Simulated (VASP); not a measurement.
# LuSb (Fm-3m) in VASP: notebook, part 2 of 2

VASP 6.6.1.

## 3. Single point, PBEsol

Input file INCAR:

```
  PREC = Accurate
  ENCUT = 520
  EDIFF = 1E-7
  ISMEAR = -1
  SIGMA = 0.1
  LREAL = F
  LASPH = T
  NELM = 100
  ALGO = Normal
  ISIF = 2
  LWAVE = F
  LCHARG = F
  GGA = PS
  NBANDS = 22
```

Input file KPOINTS:

```
regular mesh
0
Gamma
  9 9 9
```

Input file POSCAR:

```
LuSb
1.0
    0.0000000000      3.0393310000      3.0393310000
    3.0393310000      0.0000000000      3.0393310000
    3.0393310000      3.0393310000      0.0000000000
Lu Sb
1 1
Direct
    0.0000000000      0.0000000000      0.0000000000
    0.5000000000      0.5000000000      0.5000000000
```

Potentials or basis: VASP PAW PBE potentials, release 64 (Lu, Sb).

Run with:

```console
$ cat potpaw_PBE.64/Lu/POTCAR potpaw_PBE.64/Sb/POTCAR > POTCAR
$ mpirun -np 1 vasp_std > vasp.out
```

OUTCAR:

```text
PREC = Accurate
   ENCUT = 520
   EDIFF = 1E-7
   ISMEAR = -1
   LREAL = F
   LASPH = T
   NELM = 100
   ISIF = 2
   GGA = PS

 ion  position               nearest neighbor table
   1  0.000  0.000  0.000-   2 3.04   2 3.04   2 3.04   2 3.04   2 3.04   2 3.04
   2  0.500  0.500  0.500-   1 3.04   1 3.04   1 3.04   1 3.04   1 3.04   1 3.04

  LATTYP: Found a face centered cubic cell.
 ALAT       =     6.0786620000

  Lattice vectors:

 A1 = (   0.0000000000,   3.0393310000,   3.0393310000)
 A2 = (   3.0393310000,   0.0000000000,   3.0393310000)
 A3 = (   3.0393310000,   3.0393310000,   0.0000000000)

Analysis of symmetry for initial positions (statically):
=====================================================================
 Subroutine PRICEL returns:
 Original cell was already a primitive cell.

 Routine SETGRP: Setting up the symmetry group for a
 face centered cubic supercell.

 Subroutine GETGRP returns: Found 48 space group operations
 (whereof 48 operations were pure point group operations)
 out of a pool of 48 trial point group operations.

The static configuration has the point symmetry O_h .

Analysis of symmetry for dynamics (positions and initial velocities):
=====================================================================
 Subroutine PRICEL returns:
 Original cell was already a primitive cell.

 Routine SETGRP: Setting up the symmetry group for a
 face centered cubic supercell.

 Subroutine GETGRP returns: Found 48 space group operations
 (whereof 48 operations were pure point group operations)
 out of a pool of 48 trial point group operations.

The dynamic configuration has the point symmetry O_h .

 Subroutine INISYM returns: Found 48 space group operations
 (whereof 48 operations are pure point group operations),
 and found     1 'primitive' translations
[... 101 lines left out ...]
   ISIF   =      2    stress and relaxation
   ISYM   =      2    0-nonsym 1-usesym 2-fastsym
   POTIM  = 0.5000    time-step for ionic-motion
   TEBEG  =    0.0;   TEEND  =   0.0 temperature during run
   PSTRESS=    0.0 pullay stress
   NELECT =      30.0000    total number of electrons
   NUPDOWN=      -1.0000    fix difference up-down
   EMIN   =  10.00;   EMAX   =-10.00  energy-range for DOS
   EFERMI =   0.00;   METHOD = LEGACY
   ISMEAR =    -1;   SIGMA  =   0.10  broadening in eV -4-tet -1-fermi 0-gaus
   EFERMI_NEDOS =   21; number of points for ismear=-14 and -15
   IALGO  =     38    algorithm
   IMIX   =      4    mixing-type and parameters
     AMIX     =   0.40;   BMIX     =  1.00
     AMIX_MAG =   1.60;   BMIX_MAG =  1.00
  volume/ion in A,a.u.               =      28.08       189.47
  Fermi-wavevector in a.u.,A,eV,Ry     =   1.328395  2.510303 24.009295  1.764633
  Thomas-Fermi vector in A             =   2.457636
   LORBIT       =      0    0 simple, 1 ext, 2 COOP (PROOUT), +10 PAW based schemes
   GGA     = PS    functional components
   LHFCALC =     F    Hartree Fock is set to
   AEXX    =    0.0000 exact exchange contribution
   IVDW    =     0    specifies the selected vdW correction
   LEPSILON=     F    determine dielectric tensor
   LRPA    =     F    only Hartree local field effects (RPA)
 non-spin polarized calculation
  energy-cutoff  :      520.00
  volume of cell :       56.15
 maximum number of plane-waves:      1528
   NGX = 15   NGY = 15   NGZ = 15

 number of electron      30.0000010 magnetization

 Free energy of the ion-electron system (eV)
  ---------------------------------------------------
  ext. energy  EPLUGINS =         0.00000000
  ---------------------------------------------------
  free energy    TOTEN  =       -11.53983894 eV

  energy without entropy =      -11.52834913  energy(sigma->0) =      -11.53409404

 E-fermi :   4.8080     XC(G=0): -10.4164

 val. band max:        4.5962131260   @ k =   0.3333   0.3333   0.0000
 cond. band min:       4.8239303645   @ k =   0.1111   0.0000   0.0000
 fundamental gap:      0.2277172384
 Fermi energy:         4.8080034832

 k-point     1 :       0.0000    0.0000    0.0000
  band No.  band energies     occupation
      1     -51.7961      2.00000
      2     -22.4372      2.00000
      3     -22.4371      2.00000
      4     -22.4371      2.00000
      5      -5.6062      2.00000
      6      -0.5045      2.00000
[... 589 lines left out ...]
     21      10.1766      0.00000
     22      15.4145      0.00000

 [... further k-points ...]
[... 5 lines left out ...]
  --------------------------------------------------------------------------------------
  -------------------------------------------------------------------------------------
  Total       -0.8242108     -0.8242108     -0.8242108      0.0000000      0.0000000     -0.0000000
  in kB      -23.5171615    -23.5171615    -23.5171615      0.0000000      0.0000000     -0.0000000
  external PRESSURE =     -23.5171615 kB  Pullay stress =       0.0000000 kB

 VOLUME and BASIS-vectors are now :
 -----------------------------------------------------------------------------
  energy-cutoff  :      520.00
  volume of cell :       56.15
      direct lattice vectors                 reciprocal lattice vectors
     0.000000000  3.039331000  3.039331000    -0.164509887  0.164509887  0.164509887
     3.039331000  0.000000000  3.039331000     0.164509887 -0.164509887  0.164509887
     3.039331000  3.039331000  0.000000000     0.164509887  0.164509887 -0.164509887

 POSITION                                       TOTAL-FORCE (eV/Angst)
 -----------------------------------------------------------------------------------
      0.00000      0.00000      0.00000        -0.000000      0.000000     -0.000000
      3.03933      3.03933      3.03933         0.000000     -0.000000      0.000000
 -----------------------------------------------------------------------------------
    total drift:                                0.000000     -0.000000     -0.000000

  FREE ENERGIE OF THE ION-ELECTRON SYSTEM (eV)
  ---------------------------------------------------
  free  energy   TOTEN  =       -11.5398389439 eV

  energy  without entropy=      -11.5283491318  energy(sigma->0) =      -11.53409404
```

OSZICAR:

```text
N       E                     dE             d eps       ncg     rms          rms(c)
DAV:   1     0.132664563086E+03    0.13266E+03   -0.11901E+04  2128   0.406E+03
DAV:   2    -0.101304966203E+01   -0.13368E+03   -0.12846E+03  1816   0.467E+02
DAV:   3    -0.113923259564E+02   -0.10379E+02   -0.10257E+02  1794   0.801E+01
DAV:   4    -0.118131729584E+02   -0.42085E+00   -0.41920E+00  2318   0.145E+01
DAV:   5    -0.118199573274E+02   -0.67844E-02   -0.67831E-02  2044   0.177E+00    0.596E+00
DAV:   6    -0.115752355665E+02    0.24472E+00   -0.50062E-01  2430   0.185E+01    0.320E+00
DAV:   7    -0.115417510913E+02    0.33484E-01   -0.18647E-01  2424   0.299E+00    0.102E+00
DAV:   8    -0.115396946726E+02    0.20564E-02   -0.22976E-02  2310   0.182E+00    0.197E-01
DAV:   9    -0.115397628406E+02   -0.68168E-04   -0.11484E-03  2338   0.469E-01    0.857E-02
DAV:  10    -0.115398543829E+02   -0.91542E-04   -0.30189E-04  2124   0.168E-01    0.300E-02
DAV:  11    -0.115398392235E+02    0.15159E-04   -0.63757E-05  2242   0.651E-02    0.599E-03
DAV:  12    -0.115398393347E+02   -0.11115E-06   -0.38228E-06  1842   0.135E-02    0.563E-03
DAV:  13    -0.115398390604E+02    0.27425E-06   -0.48345E-07  2134   0.528E-03    0.144E-03
DAV:  14    -0.115398389133E+02    0.14715E-06   -0.73327E-08  1202   0.191E-03    0.616E-04
DAV:  15    -0.115398389439E+02   -0.30677E-07   -0.20055E-08  1136   0.113E-03
   1 F= -.11539839E+02 E0= -.11534094E+02  d E =-.114898E-01
```

stdout:

```text
POSCAR found type information on POSCAR LuSb
 POSCAR found :  2 types and       2 ions
 scaLAPACK will be used
 -----------------------------------------------------------------------------
|                                                                             |
|                                                                             |
|     You enforced a specific xc type in the INCAR file but a different       |
|     I HOPE YOU KNOW WHAT YOU ARE DOING!                                     |
|                                                                             |
 -----------------------------------------------------------------------------

 LDA part: xc-table for (Slater+PW92), standard interpolation
 POSCAR, INCAR and KPOINTS ok, starting setup
 FFT: planning ... GRIDC
 FFT: planning ... GRID_SOFT
 FFT: planning ... GRID
 WAVECAR not read
 entering main loop
```

Run time: 38 s. Hardware: 1 thread of Intel Xeon Platinum 8259CL at 2.50GHz (Skylake/Cascade Lake), shared host; peak memory 0.21 GiB.

What came out:

* Free energy: -11.5398 eV
* Pressure: -2.4 GPa
* Band gap on the k mesh: none (metal or under the smearing width)

Caveat: the PAW data sets were made with another functional, which shifts forces and pressure a little.
